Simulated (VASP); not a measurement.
# LaAg in VASP: a series of runs, part 2 of 2

VASP 6.6.1. The steps go on from the part before.

## (3) Single point, PBEsol

This run uses another cell than the first one, of 26.42 Å³/atom, 1.135 times its volume.

Contents of INCAR:

```
PREC     = Accurate       # precision mode
ENCUT    = 500            # plane-wave cutoff, eV
EDIFF    = 1E-6           # SCF threshold, eV
ISMEAR   = 0              # smearing method
SIGMA    = 0.05           # smearing width, eV
LREAL    = False          # projectors in reciprocal space
LASPH    = True           # aspherical terms in the spheres
NELM     = 200            # most SCF steps
ALGO     = Normal         # electronic algorithm
ISIF     = 2              # what is computed and relaxed
LWAVE    = False          # write WAVECAR
LCHARG   = False          # write CHGCAR
GGA      = PS             # functional
NBANDS   = 18             # bands
GGA_COMPAT= False        
LMAXMIX  = 6              # l up to which the mixer works
```

Contents of KPOINTS:

```
Automatic mesh
0
Gamma
  5 5 5
```

Contents of POSCAR:

```
LaAg
1.0
    3.7513073400      0.0000000000      0.0000000000
    0.0000000000      3.7513073400      0.0000000000
    0.0000000000      0.0000000000      3.7544353059
La Ag
1 1
Direct
    0.5000000000      0.5000000000      0.5000000000
    0.0000000000      0.0000000000      0.0000000000
```

Potentials or basis: VASP PAW PBE potentials, release 64 (La, Ag).

The run is started by

```bash
> cat potpaw_PBE.64/La/POTCAR potpaw_PBE.64/Ag/POTCAR > POTCAR
> mpirun -np 1 vasp_std > vasp.out
```

OUTCAR:

```text
PREC = Accurate
   ENCUT = 500
   EDIFF = 1E-6
   ISMEAR = 0
   LREAL = False
   LASPH = True
   NELM = 200
   ISIF = 2
   GGA = PS

 ion  position               nearest neighbor table
   1  0.500  0.500  0.500-   2 3.25   2 3.25   2 3.25   2 3.25   2 3.25   2 3.25   2 3.25   2 3.25

   2  0.000  0.000  0.000-   1 3.25   1 3.25   1 3.25   1 3.25   1 3.25   1 3.25   1 3.25   1 3.25

  LATTYP: Found a simple tetragonal cell.
 ALAT       =     3.7513073400
 C/A-ratio  =     1.0008338335

  Lattice vectors:

 A1 = (   3.7513073400,   0.0000000000,   0.0000000000)
 A2 = (   0.0000000000,   3.7513073400,   0.0000000000)
 A3 = (   0.0000000000,   0.0000000000,   3.7544353059)

Analysis of symmetry for initial positions (statically):
=====================================================================
 Subroutine PRICEL returns:
 Original cell was already a primitive cell.

 Routine SETGRP: Setting up the symmetry group for a
 simple tetragonal supercell.

 Subroutine GETGRP returns: Found 16 space group operations
[... 154 lines left out ...]
  ---------------------------------------------------
  free energy    TOTEN  =        -9.08373170 eV

  energy without entropy =       -9.07882531  energy(sigma->0) =       -9.08127851

 E-fermi :   8.3342     XC(G=0): -10.6830

 val. band max:        8.2903036120   @ k =   0.4000   0.4000   0.2000
 cond. band min:       8.3542248554   @ k =   0.4000   0.0000   0.4000
 fundamental gap:      0.0639212434
 Fermi energy:         8.3342344126

 k-point     1 :       0.0000    0.0000    0.0000
  band No.  band energies     occupation
      1     -24.6562      2.00000
      2      -7.9994      2.00000
      3      -7.9967      2.00000
      4      -7.9967      2.00000
      5       2.9612      2.00000
      6       2.9615      2.00000
[... 355 lines left out ...]
      5       3.3968      2.00000
      6       3.5397      2.00000
[... 10 lines left out ...]
     17      10.3852      0.00000
     18      10.4251      0.00000

------------------------ aborting loop because EDIFF is reached ----------------------------------------

  FORCE on cell =-STRESS in cart. coord.  units (eV):
  Direction    XX          YY          ZZ          XY          YZ          ZX
  --------------------------------------------------------------------------------------
  -------------------------------------------------------------------------------------
  Total       -0.0063817     -0.0063817     -0.0143562      0.0000000      0.0000000     -0.0000000
  in kB       -0.1935259     -0.1935259     -0.4353521      0.0000000      0.0000000     -0.0000000
  external PRESSURE =      -0.2741346 kB  Pullay stress =       0.0000000 kB

 VOLUME and BASIS-vectors are now :
 -----------------------------------------------------------------------------
  energy-cutoff  :      500.00
  volume of cell :       52.83
      direct lattice vectors                 reciprocal lattice vectors
     3.751307340  0.000000000  0.000000000     0.266573733  0.000000000  0.000000000
     0.000000000  3.751307340  0.000000000     0.000000000  0.266573733  0.000000000
     0.000000000  0.000000000  3.754435306     0.000000000  0.000000000  0.266351640

 POSITION                                       TOTAL-FORCE (eV/Angst)
 -----------------------------------------------------------------------------------
      1.87565      1.87565      1.87722         0.000000      0.000000      0.000000
      0.00000      0.00000      0.00000         0.000000      0.000000      0.000000
 -----------------------------------------------------------------------------------
    total drift:                               -0.000000      0.000000      0.000000

  FREE ENERGIE OF THE ION-ELECTRON SYSTEM (eV)
  ---------------------------------------------------
  free  energy   TOTEN  =        -9.0837317007 eV

  energy  without entropy=       -9.0788253134  energy(sigma->0) =       -9.08127851
```

OSZICAR:

```text
N       E                     dE             d eps       ncg     rms          rms(c)
DAV:   1     0.168546797039E+03    0.16855E+03   -0.89260E+03   664   0.171E+03
DAV:   2     0.129100999083E+02   -0.15564E+03   -0.14470E+03   776   0.247E+02
DAV:   3    -0.873807895757E+01   -0.21648E+02   -0.20329E+02   966   0.119E+02
DAV:   4    -0.100854658503E+02   -0.13474E+01   -0.12951E+01  1140   0.266E+01
DAV:   5    -0.101299899969E+02   -0.44524E-01   -0.44472E-01   940   0.394E+00    0.715E+00
DAV:   6    -0.926524357853E+01    0.86475E+00   -0.11236E+01  1070   0.262E+01    0.439E+00
DAV:   7    -0.910407955450E+01    0.16116E+00   -0.10674E+00  1032   0.807E+00    0.133E+00
DAV:   8    -0.908867213526E+01    0.15407E-01   -0.14311E-01  1160   0.249E+00    0.527E-01
DAV:   9    -0.908387242476E+01    0.47997E-02   -0.16426E-02  1020   0.103E+00    0.132E-01
DAV:  10    -0.908368977626E+01    0.18265E-03   -0.15962E-03  1192   0.323E-01    0.265E-02
DAV:  11    -0.908372262172E+01   -0.32845E-04   -0.10210E-04  1174   0.651E-02    0.191E-02
DAV:  12    -0.908373167303E+01   -0.90513E-05   -0.73503E-05  1008   0.592E-02    0.890E-03
DAV:  13    -0.908373114547E+01    0.52756E-06   -0.14337E-05  1142   0.314E-02    0.480E-03
DAV:  14    -0.908373170073E+01   -0.55526E-06   -0.61931E-06   750   0.147E-02
   1 F= -.90837317E+01 E0= -.90812785E+01  d E =-.490639E-02
```

Wall time 16 s (1 thread of Intel Xeon Platinum 8559C (Emerald Rapids), shared host); peak memory 0.17 GiB.

Results:

```yaml
Free_energy: -9.0837 eV
Pressure: 0.0 GPa
Band_gap_on_the_k_mesh: zero (band 11 reaches 8.95 eV, above the bottom of band 12 at 7.07 eV)
```

Caveat: the PAW data sets were made with another functional, which shifts forces and pressure a little; spin-orbit coupling is left out, which moves the levels of the heavy elements.

## (4) Relaxation of cell and atoms, PBEsol

This run uses another cell than the first one, of 26.58 Å³/atom, 1.142 times its volume.

Contents of INCAR:

```
SYSTEM = LaAg
PREC = Accurate ; ENCUT = 500
EDIFF = 1E-7 ; ISMEAR = 0
SIGMA = 0.05 ; LREAL = .FALSE.
LASPH = .TRUE. ; NELM = 200
ALGO = Normal ; ISIF = 3
LWAVE = .FALSE. ; LCHARG = .FALSE.
GGA = PS ; IBRION = 2
NSW = 80 ; EDIFFG = -0.02
GGA_COMPAT = .FALSE. ; NELMIN = 4
LMAXMIX = 6
```

Contents of KPOINTS:

```
Automatic mesh
0
G
  5 5 5
  0 0 0
```

Contents of POSCAR:

```
LaAg
1.0
    3.7600000000      0.0000000000      0.0000000000
    0.0000000000      3.7600000000      0.0000000000
    0.0000000000      0.0000000000      3.7600000000
La Ag
1 1
Direct
    0.5000000000      0.5000000000      0.5000000000
    0.0000000000      0.0000000000      0.0000000000
```

The run is started by

```bash
> cat potpaw_PBE.64/La/POTCAR potpaw_PBE.64/Ag/POTCAR > POTCAR
> mpirun -np 1 vasp_std > vasp.out
```

It took 34 s on 1 thread of Intel Xeon Platinum 8559C (Emerald Rapids), shared host; peak memory 0.17 GiB.

The run converged. Its results:

* Free energy: -9.0838 eV
* Relaxed volume: 26.42 Å³/atom
* Relaxed cell: a = 3.752 Å, b = 3.752 Å, c = 3.752 Å, α = 90.00°, β = 90.00°, γ = 90.00°
* Space group after relaxing (to 0.05 Å): Pm-3m (No. 221)
* Energy gained by relaxing: 0.2 meV/atom
* Ionic steps: 3
* Pressure after relaxing: 0.0 GPa
* Band gap on the k mesh: zero (band 11 reaches 8.95 eV, above the bottom of band 12 at 7.06 eV)

Step by step:
```tsv
step	energy change (eV)	largest force (eV/Å)	pressure (GPa)	volume (Å³)
1	0.0000	0.0000	-0.35	53.16
2	-0.0003	0.0000	0.14	52.71
3	-0.0004	0.0000	0.00	52.84
```

Final structure:
```
La Ag
1.0
     3.75241    0.00000    0.00000
     0.00000    3.75241    0.00000
     0.00000    0.00000    3.75241
La Ag
1 1
Direct
  0.50000 0.50000 0.50000
  0.00000 0.00000 0.00000
```

Levels at points of the mesh, in eV from the Fermi level:
| k point | band 8 | band 9 | band 10 | band 11 | band 12 | band 13 |
| --- | --- | --- | --- | --- | --- | --- |
| (0.00, 0.00, 0.00) | -4.70 | -4.70 | -4.70 | 0.18 | 0.18 | 1.74 |

Caveat: the PAW data sets were made with another functional, which shifts forces and pressure a little; spin-orbit coupling is left out, which moves the levels of the heavy elements.

## (5) Relaxation of cell and atoms, PBEsol, target pressure 10 GPa, at which the enthalpy is minimised

This run uses another cell than the first one, of 26.58 Å³/atom, 1.142 times its volume.

Contents of INCAR:

```
ALGO = Normal ; EDIFF = 1E-7
EDIFFG = -0.02 ; ENCUT = 500
GGA = PS ; GGA_COMPAT = F
IBRION = 2 ; ISIF = 3
ISMEAR = 0 ; LASPH = T
LCHARG = F ; LMAXMIX = 6
LREAL = F ; LWAVE = F
NELM = 200 ; NELMIN = 4
NSW = 80 ; PREC = Accurate
PSTRESS = 100.0 ; SIGMA = 0.05
```

Contents of KPOINTS:

```
k-points
0
Gamma
  5 5 5
```

POSCAR is that of step 4.

The run is started by

```bash
> cat potpaw_PBE.64/La/POTCAR potpaw_PBE.64/Ag/POTCAR > POTCAR
> mpirun -np 1 vasp_std > vasp.out
```

Wall time 52 s (1 thread of Intel Xeon Platinum 8559C (Emerald Rapids), shared host); peak memory 0.17 GiB.

The run converged. Its results:

| Quantity | Value |
| --- | --- |
| Free energy | -8.9091 eV |
| Relaxed volume | 23.25 Å³/atom |
| Relaxed cell | a = 3.596 Å, b = 3.596 Å, c = 3.596 Å, α = 90.00°, β = 90.00°, γ = 90.00° |
| Space group after relaxing (to 0.05 Å) | Pm-3m (No. 221) |
| Energy change on relaxing (the enthalpy is what falls) | +87.2 meV/atom |
| Ionic steps | 4 |
| Pressure after relaxing | 10.0 GPa |
| Band gap on the k mesh | zero (band 11 reaches 10.60 eV, above the bottom of band 12 at 8.29 eV) |

The path:
| step | energy change (eV) | largest force (eV/Å) | pressure (GPa) | volume (Å³) |
| --- | --- | --- | --- | --- |
| 1 | 0.0000 | 0.0000 | -0.35 | 53.16 |
| 2 | 0.7680 | 0.0000 | 26.22 | 41.01 |
| 3 | 0.1667 | 0.0000 | 9.72 | 46.63 |
| 4 | 0.1743 | 0.0000 | 9.99 | 46.51 |

Final structure:
```xyz
2
Lattice="3.5962 0.0000 0.0000 0.0000 3.5962 0.0000 0.0000 0.0000 3.5962" Properties=species:S:1:pos:R:3 pbc="T T T"
La    1.7981    1.7981    1.7981
Ag    0.0000    0.0000    0.0000
```

Levels at points of the mesh, in eV from the Fermi level:
```csv
k point,band 8,band 9,band 10,band 11,band 12,band 13
"(0.00, 0.00, 0.00)",-5.09,-5.09,-5.09,0.18,0.18,2.07
```

Caveat: the cell is relaxed towards a set pressure, so the enthalpy falls and the energy may rise; the PAW data sets were made with another functional, which shifts forces and pressure a little; spin-orbit coupling is left out, which moves the levels of the heavy elements.

## (6) Summary

```csv
task,cell,gap on the mesh (eV),pressure (GPa)
single point,"a = 3.596, b = 3.596, c = 3.600 Å, 2 atoms",none,9.9
single point,"a = 3.751, b = 3.751, c = 3.754 Å, 2 atoms",none,0.0
relaxation of cell and atoms,"relaxed from a = 3.760 Å, 2 atoms",none,0.0
relaxation of cell and atoms,"relaxed to 10 GPa from a = 3.760 Å, 2 atoms",none,10.0
```

Alike in all rows: level PBEsol; potentials or basis VASP PAW PBE potentials, release 64 (La, Ag); no spin polarisation; k mesh 5 × 5 × 5; cutoff (eV) 500; smearing gaussian 0.05 eV.

Caveats: the PAW data sets were made with another functional, which shifts forces and pressure a little; spin-orbit coupling is left out, which moves the levels of the heavy elements; the cell is relaxed towards a set pressure, so the enthalpy falls and the energy may rise (some runs).

Absolute energies hang on the potentials; compare differences alone.
